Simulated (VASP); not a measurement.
# HgPd (P4/mmm) in VASP: notebook

Runs on HgPd. Level: PBEsol. Tasks: single point.

Everything below comes from runs of VASP 6.6.1. Logs are shortened: lines on timing, memory, paths and dates and some standing lists are left out, and cuts for length are marked.

## 1. The cell of the first run

It takes space group P4/mmm (No. 123, tetragonal). Conventional cell: a = 2.884 Å, b = 2.884 Å, c = 3.586 Å, α = 90.00°, β = 90.00°, γ = 90.00°. Within 3.6 Å of Hg (site symmetry 4/mmm) lie 8 Pd at 2.72 Å and 6 Hg at 2.88 to 3.59 Å. Within 3.6 Å of Pd (site symmetry 4/mmm) lie 8 Hg at 2.72 Å and 6 Pd at 2.88 to 3.59 Å.

## 2. Single point, PBEsol (14.91 Å³/atom)

Input file INCAR:

```
SYSTEM = HgPd
PREC = Accurate ; ENCUT = 520
EDIFF = 1E-6 ; ISMEAR = 0
SIGMA = 0.1 ; LREAL = .FALSE.
LASPH = .TRUE. ; NELM = 80
ALGO = Fast ; ISIF = 2
LWAVE = .FALSE. ; LCHARG = .FALSE.
GGA = PS ; NBANDS = 18
```

Input file KPOINTS:

```
regular mesh
0
G
  14 14 12
  0 0 0
```

Input file POSCAR:

```
HgPd
1.0
    2.8839226989      0.0000000000      0.0000000000
    0.0000000000      2.8839226989      0.0000000000
    0.0000000000      0.0000000000      3.5862434198
Hg Pd
1 1
Direct
    0.0000000000      0.0000000000      0.0000000000
    0.5000000000      0.5000000000      0.5000000000
```

Potentials or basis: VASP PAW PBE potentials, release 64 (Hg, Pd).

The run is started by

```sh
$ cat potpaw_PBE.64/Hg/POTCAR potpaw_PBE.64/Pd/POTCAR > POTCAR
$ mpirun -np 1 vasp_std > vasp.out
```

OUTCAR:

```text
SYSTEM = HgPd
   PREC = Accurate
   ENCUT = 520
   EDIFF = 1E-6
   ISMEAR = 0
   LREAL = .FALSE.
   LASPH = .TRUE.
   NELM = 80
   ISIF = 2
   GGA = PS

 ion  position               nearest neighbor table
   1  0.000  0.000  0.000-   2 2.72   2 2.72   2 2.72   2 2.72   2 2.72   2 2.72   2 2.72   2 2.72

   2  0.500  0.500  0.500-   1 2.72   1 2.72   1 2.72   1 2.72   1 2.72   1 2.72   1 2.72   1 2.72

  LATTYP: Found a simple tetragonal cell.
 ALAT       =     2.8839226989
 C/A-ratio  =     1.2435296623

  Lattice vectors:

 A1 = (   2.8839226989,   0.0000000000,   0.0000000000)
 A2 = (   0.0000000000,   2.8839226989,   0.0000000000)
 A3 = (   0.0000000000,   0.0000000000,   3.5862434198)

Analysis of symmetry for initial positions (statically):
=====================================================================
 Subroutine PRICEL returns:
 Original cell was already a primitive cell.

 Routine SETGRP: Setting up the symmetry group for a
 simple tetragonal supercell.

 Subroutine GETGRP returns: Found 16 space group operations
 (whereof 16 operations were pure point group operations)
 out of a pool of 16 trial point group operations.

The static configuration has the point symmetry D_4h.

Analysis of symmetry for dynamics (positions and initial velocities):
=====================================================================
 Subroutine PRICEL returns:
 Original cell was already a primitive cell.

 Routine SETGRP: Setting up the symmetry group for a
 simple tetragonal supercell.

 Subroutine GETGRP returns: Found 16 space group operations
 (whereof 16 operations were pure point group operations)
 out of a pool of 16 trial point group operations.

The dynamic configuration has the point symmetry D_4h.

 Subroutine INISYM returns: Found 16 space group operations
 (whereof 16 operations are pure point group operations),
 and found     1 'primitive' translations

----------------------------------------------------------------------------------------

                                     Primitive cell

  volume of cell :      29.8268

  direct lattice vectors                    reciprocal lattice vectors
     2.883922699  0.000000000  0.000000000     0.346749932  0.000000000  0.000000000
     0.000000000  2.883922699  0.000000000     0.000000000  0.346749932  0.000000000
     0.000000000  0.000000000  3.586243420     0.000000000  0.000000000  0.278843314

  length of vectors
     2.883922699  2.883922699  3.586243420     0.346749932  0.346749932  0.278843314

  position of ions in fractional coordinates (direct lattice)
     0.000000000  0.000000000  0.000000000
[... 81 lines left out ...]
   NSW    =      0    number of steps for IOM
   IBRION =     -1    ionic relax: 0-MD 1-quasi-New 2-CG
   NFREE  =      0    steps in history (QN), initial steepest desc. (CG)
   ISIF   =      2    stress and relaxation
   ISYM   =      2    0-nonsym 1-usesym 2-fastsym
   POTIM  = 0.5000    time-step for ionic-motion
   TEBEG  =    0.0;   TEEND  =   0.0 temperature during run
   PSTRESS=    0.0 pullay stress
   NELECT =      22.0000    total number of electrons
   NUPDOWN=      -1.0000    fix difference up-down
   EMIN   =  10.00;   EMAX   =-10.00  energy-range for DOS
   EFERMI =   0.00;   METHOD = LEGACY
   ISMEAR =     0;   SIGMA  =   0.10  broadening in eV -4-tet -1-fermi 0-gaus
   EFERMI_NEDOS =   21; number of points for ismear=-14 and -15
   IALGO  =     68    algorithm
   IMIX   =      4    mixing-type and parameters
     AMIX     =   0.40;   BMIX     =  1.00
     AMIX_MAG =   1.60;   BMIX_MAG =  1.00
  volume/ion in A,a.u.               =      14.91       100.64
  Fermi-wavevector in a.u.,A,eV,Ry     =   1.479154  2.795196 29.768140  2.187897
  Thomas-Fermi vector in A             =   2.593347
   LORBIT       =      0    0 simple, 1 ext, 2 COOP (PROOUT), +10 PAW based schemes
   GGA     = PS    functional components
   LHFCALC =     F    Hartree Fock is set to
   AEXX    =    0.0000 exact exchange contribution
   IVDW    =     0    specifies the selected vdW correction
   LEPSILON=     F    determine dielectric tensor
   LRPA    =     F    only Hartree local field effects (RPA)
 non-spin polarized calculation
 RMM-DIIS sequential band-by-band and
 Gauss-broadening in eV      SIGMA  =   0.10
  energy-cutoff  :      520.00
  volume of cell :       29.83
 maximum number of plane-waves:       824
 NGX is ok and might be reduce to    24
   NGX = 11   NGY = 11   NGZ = 13

 number of electron      21.9999999 magnetization

 Free energy of the ion-electron system (eV)
  ---------------------------------------------------
  ext. energy  EPLUGINS =         0.00000000
  ---------------------------------------------------
  free energy    TOTEN  =        -6.64754539 eV

  energy without entropy =       -6.64595290  energy(sigma->0) =       -6.64674914

 E-fermi :   8.5742     XC(G=0): -13.5029

 val. band max:        8.5520403264   @ k =   0.5000   0.4286   0.0000
 cond. band min:       8.6026238408   @ k =   0.5000   0.0000   0.2500
 fundamental gap:      0.0505835144
 Fermi energy:         8.5742294553

 k-point     1 :       0.0000    0.0000    0.0000
  band No.  band energies     occupation
      1      -2.4825      2.00000
      2      -0.9838      2.00000
      3      -0.6653      2.00000
      4       1.0879      2.00000
      5       1.0879      2.00000
      6       1.8131      2.00000
[... 481 lines left out ...]
      5       0.6981      2.00000
      6       2.3176      2.00000
[... 10 lines left out ...]
     17      22.6715      0.00000
     18      23.5321      0.00000

 [... further k-points ...]

------------------------ aborting loop because EDIFF is reached ----------------------------------------

  FORCE on cell =-STRESS in cart. coord.  units (eV):
  Direction    XX          YY          ZZ          XY          YZ          ZX
  --------------------------------------------------------------------------------------
  -------------------------------------------------------------------------------------
  Total        5.3746864      5.3746864      5.4238902      0.0000000     -0.0000000      0.0000000
  in kB      288.7066048    288.7066048    291.3496313      0.0000000     -0.0000000      0.0000000
  external PRESSURE =     289.5876136 kB  Pullay stress =       0.0000000 kB

 VOLUME and BASIS-vectors are now :
 -----------------------------------------------------------------------------
  energy-cutoff  :      520.00
  volume of cell :       29.83
      direct lattice vectors                 reciprocal lattice vectors
     2.883922699  0.000000000  0.000000000     0.346749932  0.000000000  0.000000000
     0.000000000  2.883922699  0.000000000     0.000000000  0.346749932  0.000000000
     0.000000000  0.000000000  3.586243420     0.000000000  0.000000000  0.278843314

 POSITION                                       TOTAL-FORCE (eV/Angst)
 -----------------------------------------------------------------------------------
      0.00000      0.00000      0.00000         0.000000      0.000000      0.000000
      1.44196      1.44196      1.79312         0.000000      0.000000      0.000000
 -----------------------------------------------------------------------------------
    total drift:                                0.000000      0.000000     -0.000000

  FREE ENERGIE OF THE ION-ELECTRON SYSTEM (eV)
  ---------------------------------------------------
  free  energy   TOTEN  =        -6.6475453882 eV

  energy  without entropy=       -6.6459528987  energy(sigma->0) =       -6.64674914
```

OSZICAR:

```text
N       E                     dE             d eps       ncg     rms          rms(c)
DAV:   1     0.153268053622E+03    0.15327E+03   -0.12118E+04  9392   0.125E+03
DAV:   2    -0.406419286130E+01   -0.15733E+03   -0.14961E+03  9372   0.307E+02
DAV:   3    -0.705892375564E+01   -0.29947E+01   -0.29840E+01 10404   0.476E+01
DAV:   4    -0.707230048852E+01   -0.13377E-01   -0.13374E-01 10100   0.288E+00
DAV:   5    -0.707246419533E+01   -0.16371E-03   -0.16371E-03 10134   0.359E-01    0.150E+01
RMM:   6    -0.671459661543E+01    0.35787E+00   -0.47045E-01  9164   0.555E+00    0.104E+01
RMM:   7    -0.665987642991E+01    0.54720E-01   -0.13013E-01  9401   0.275E+00    0.279E+00
RMM:   8    -0.664901728790E+01    0.10859E-01   -0.21939E-02  9574   0.104E+00    0.957E-01
RMM:   9    -0.664756392655E+01    0.14534E-02   -0.26415E-03  9970   0.505E-01    0.962E-02
RMM:  10    -0.664754300350E+01    0.20923E-04   -0.13439E-04 10475   0.922E-02    0.350E-02
RMM:  11    -0.664754466641E+01   -0.16629E-05   -0.27267E-05 10701   0.354E-02    0.111E-02
RMM:  12    -0.664754538821E+01   -0.72179E-06   -0.61866E-06  9039   0.178E-02
   1 F= -.66475454E+01 E0= -.66467491E+01  d E =-.159249E-02
```

stdout:

```text
POSCAR found type information on POSCAR HgPd
 POSCAR found :  2 types and       2 ions
 scaLAPACK will be used
 -----------------------------------------------------------------------------
|                                                                             |
|                                                                             |
|     You enforced a specific xc type in the INCAR file but a different       |
|     I HOPE YOU KNOW WHAT YOU ARE DOING!                                     |
|                                                                             |
 -----------------------------------------------------------------------------

 LDA part: xc-table for (Slater+PW92), standard interpolation
 POSCAR, INCAR and KPOINTS ok, starting setup
 FFT: planning ... GRIDC
 FFT: planning ... GRID_SOFT
 FFT: planning ... GRID
 WAVECAR not read
 entering main loop
```

It took 37 s on 1 thread of Intel Xeon 6975P-C (Granite Rapids), shared host; peak memory 0.26 GiB.

Results:

- Free energy: -6.6475 eV
- Pressure: 29.0 GPa
- Band gap on the k mesh: zero (bands 11 and 12 overlap by 4.55 eV)

Caveat: the cell stands under pressure; the PAW data sets were made with another functional, which shifts forces and pressure a little; spin-orbit coupling is left out, which moves the levels of the heavy elements.

## 3. Single point, PBEsol (15.42 Å³/atom)

This run uses another cell than the first one, of 15.42 Å³/atom.

Input file INCAR:

```
SYSTEM = HgPd
PREC = Accurate
ENCUT = 520
EDIFF = 1E-6
ISMEAR = 0
SIGMA = 0.1
LREAL = .FALSE.
LASPH = .TRUE.
NELM = 60
ALGO = Fast
ISIF = 2
LWAVE = .FALSE.
LCHARG = .FALSE.
GGA = PS
NBANDS = 18
```

KPOINTS is that of step 2.

Input file POSCAR:

```
HgPd
1.0
    2.9163290372      0.0000000000      0.0000000000
    0.0000000000      2.9163290372      0.0000000000
    0.0000000000      0.0000000000      3.6265416627
Hg Pd
1 1
Direct
    0.0000000000      0.0000000000      0.0000000000
    0.5000000000      0.5000000000      0.5000000000
```

Potentials or basis: VASP PAW PBE potentials, release 64 (Hg, Pd).

The run is started by

```sh
$ cat potpaw_PBE.64/Hg/POTCAR potpaw_PBE.64/Pd/POTCAR > POTCAR
$ mpirun -np 1 vasp_std > vasp.out
```

OUTCAR:

```text
SYSTEM = HgPd
   PREC = Accurate
   ENCUT = 520
   EDIFF = 1E-6
   ISMEAR = 0
   LREAL = .FALSE.
   LASPH = .TRUE.
   NELM = 60
   ISIF = 2
   GGA = PS

 ion  position               nearest neighbor table
   1  0.000  0.000  0.000-   2 2.75   2 2.75   2 2.75   2 2.75   2 2.75   2 2.75   2 2.75   2 2.75

   2  0.500  0.500  0.500-   1 2.75   1 2.75   1 2.75   1 2.75   1 2.75   1 2.75   1 2.75   1 2.75

  LATTYP: Found a simple tetragonal cell.
 ALAT       =     2.9163290372
 C/A-ratio  =     1.2435296623

  Lattice vectors:

 A1 = (   2.9163290372,   0.0000000000,   0.0000000000)
 A2 = (   0.0000000000,   2.9163290372,   0.0000000000)
 A3 = (   0.0000000000,   0.0000000000,   3.6265416627)

Analysis of symmetry for initial positions (statically):
=====================================================================
 Subroutine PRICEL returns:
 Original cell was already a primitive cell.

 Routine SETGRP: Setting up the symmetry group for a
 simple tetragonal supercell.

 Subroutine GETGRP returns: Found 16 space group operations
 (whereof 16 operations were pure point group operations)
 out of a pool of 16 trial point group operations.

The static configuration has the point symmetry D_4h.
[... 162 lines left out ...]

 E-fermi :   8.0761     XC(G=0): -13.2984

 val. band max:        8.0191143450   @ k =   0.0714   0.0714   0.2500
 cond. band min:       8.0824703941   @ k =   0.1429   0.1429   0.3333
 fundamental gap:      0.0633560491
 Fermi energy:         8.0761251586

 k-point     1 :       0.0000    0.0000    0.0000
  band No.  band energies     occupation
      1      -2.6370      2.00000
      2      -1.2067      2.00000
      3      -0.8853      2.00000
      4       0.7425      2.00000
      5       0.7425      2.00000
      6       1.4077      2.00000
[... 481 lines left out ...]
      5       0.3794      2.00000
      6       1.9674      2.00000
[... 10 lines left out ...]
     17      21.9149      0.00000
     18      22.6856      0.00000

 [... further k-points ...]

------------------------ aborting loop because EDIFF is reached ----------------------------------------

  FORCE on cell =-STRESS in cart. coord.  units (eV):
  Direction    XX          YY          ZZ          XY          YZ          ZX
  --------------------------------------------------------------------------------------
  -------------------------------------------------------------------------------------
  Total        3.7884615      3.7884615      3.8282035      0.0000000     -0.0000000     -0.0000000
  in kB      196.7921377    196.7921377    198.8565408      0.0000000     -0.0000000     -0.0000000
  external PRESSURE =     197.4802720 kB  Pullay stress =       0.0000000 kB

 VOLUME and BASIS-vectors are now :
 -----------------------------------------------------------------------------
  energy-cutoff  :      520.00
  volume of cell :       30.84
      direct lattice vectors                 reciprocal lattice vectors
     2.916329037  0.000000000  0.000000000     0.342896836  0.000000000  0.000000000
     0.000000000  2.916329037  0.000000000     0.000000000  0.342896836  0.000000000
     0.000000000  0.000000000  3.626541663     0.000000000  0.000000000  0.275744798

 POSITION                                       TOTAL-FORCE (eV/Angst)
 -----------------------------------------------------------------------------------
      0.00000      0.00000      0.00000         0.000000      0.000000      0.000000
      1.45816      1.45816      1.81327         0.000000      0.000000      0.000000
 -----------------------------------------------------------------------------------
    total drift:                                0.000000      0.000000     -0.000000

  FREE ENERGIE OF THE ION-ELECTRON SYSTEM (eV)
  ---------------------------------------------------
  free  energy   TOTEN  =        -6.8024436500 eV

  energy  without entropy=       -6.8007520461  energy(sigma->0) =       -6.80159785
```

OSZICAR:

```text
N       E                     dE             d eps       ncg     rms          rms(c)
DAV:   1     0.152793611096E+03    0.15279E+03   -0.12080E+04  9296   0.124E+03
DAV:   2    -0.428621257262E+01   -0.15708E+03   -0.14913E+03  9394   0.304E+02
DAV:   3    -0.720733995926E+01   -0.29211E+01   -0.29118E+01 10484   0.470E+01
DAV:   4    -0.721997273540E+01   -0.12633E-01   -0.12631E-01 10094   0.278E+00
DAV:   5    -0.722013128136E+01   -0.15855E-03   -0.15854E-03 10118   0.352E-01    0.135E+01
RMM:   6    -0.686483957709E+01    0.35529E+00   -0.48452E-01  9158   0.561E+00    0.945E+00
RMM:   7    -0.681395289558E+01    0.50887E-01   -0.12034E-01  9388   0.263E+00    0.288E+00
RMM:   8    -0.680402281879E+01    0.99301E-02   -0.19998E-02  9556   0.989E-01    0.979E-01
RMM:   9    -0.680246183799E+01    0.15610E-02   -0.28665E-03  9891   0.525E-01    0.935E-02
RMM:  10    -0.680244118101E+01    0.20657E-04   -0.13191E-04 10404   0.934E-02    0.329E-02
RMM:  11    -0.680244295469E+01   -0.17737E-05   -0.25533E-05 10614   0.347E-02    0.101E-02
RMM:  12    -0.680244364998E+01   -0.69529E-06   -0.56180E-06  8932   0.172E-02
   1 F= -.68024436E+01 E0= -.68015978E+01  d E =-.169160E-02
```

Wall time 36 s (1 thread of Intel Xeon 6975P-C (Granite Rapids), shared host); peak memory 0.26 GiB.

What came out:

| Quantity | Value |
| --- | --- |
| Free energy | -6.8024 eV |
| Pressure | 19.7 GPa |
| Band gap on the k mesh | zero (bands 11 and 12 overlap by 4.31 eV) |

Stress tensor (GPa, compression positive):
```
19.68  0.00  0.00
 0.00 19.68  0.00
 0.00  0.00 19.89
```

Levels at points of the mesh, in eV from the Fermi level:
```
           k point  band 8  band 9  band 10  band 11  band 12  band 13  band 14  band 15
(0.00, 0.00, 0.00)   -3.01   -1.58    -1.58    -1.45     2.34     8.69     8.69     9.16
(0.50, 0.00, 0.00)   -4.00   -3.57    -2.75    -2.19     0.36    10.37    10.83    11.70
(0.50, 0.50, 0.00)   -1.71   -1.71    -0.81    -0.29    -0.29     3.96     7.22    10.66
(0.00, 0.00, 0.50)   -4.40   -2.67    -2.67    -2.22    -1.66    13.82    13.82    14.99
(0.50, 0.00, 0.50)   -1.98   -1.80    -1.57    -1.44    -1.22     2.44     5.07    13.92
(0.50, 0.50, 0.50)   -4.66   -1.91    -0.80     2.11     5.78     5.78     6.83     6.83
```

Caveat: the cell stands under pressure; the PAW data sets were made with another functional, which shifts forces and pressure a little; spin-orbit coupling is left out, which moves the levels of the heavy elements.
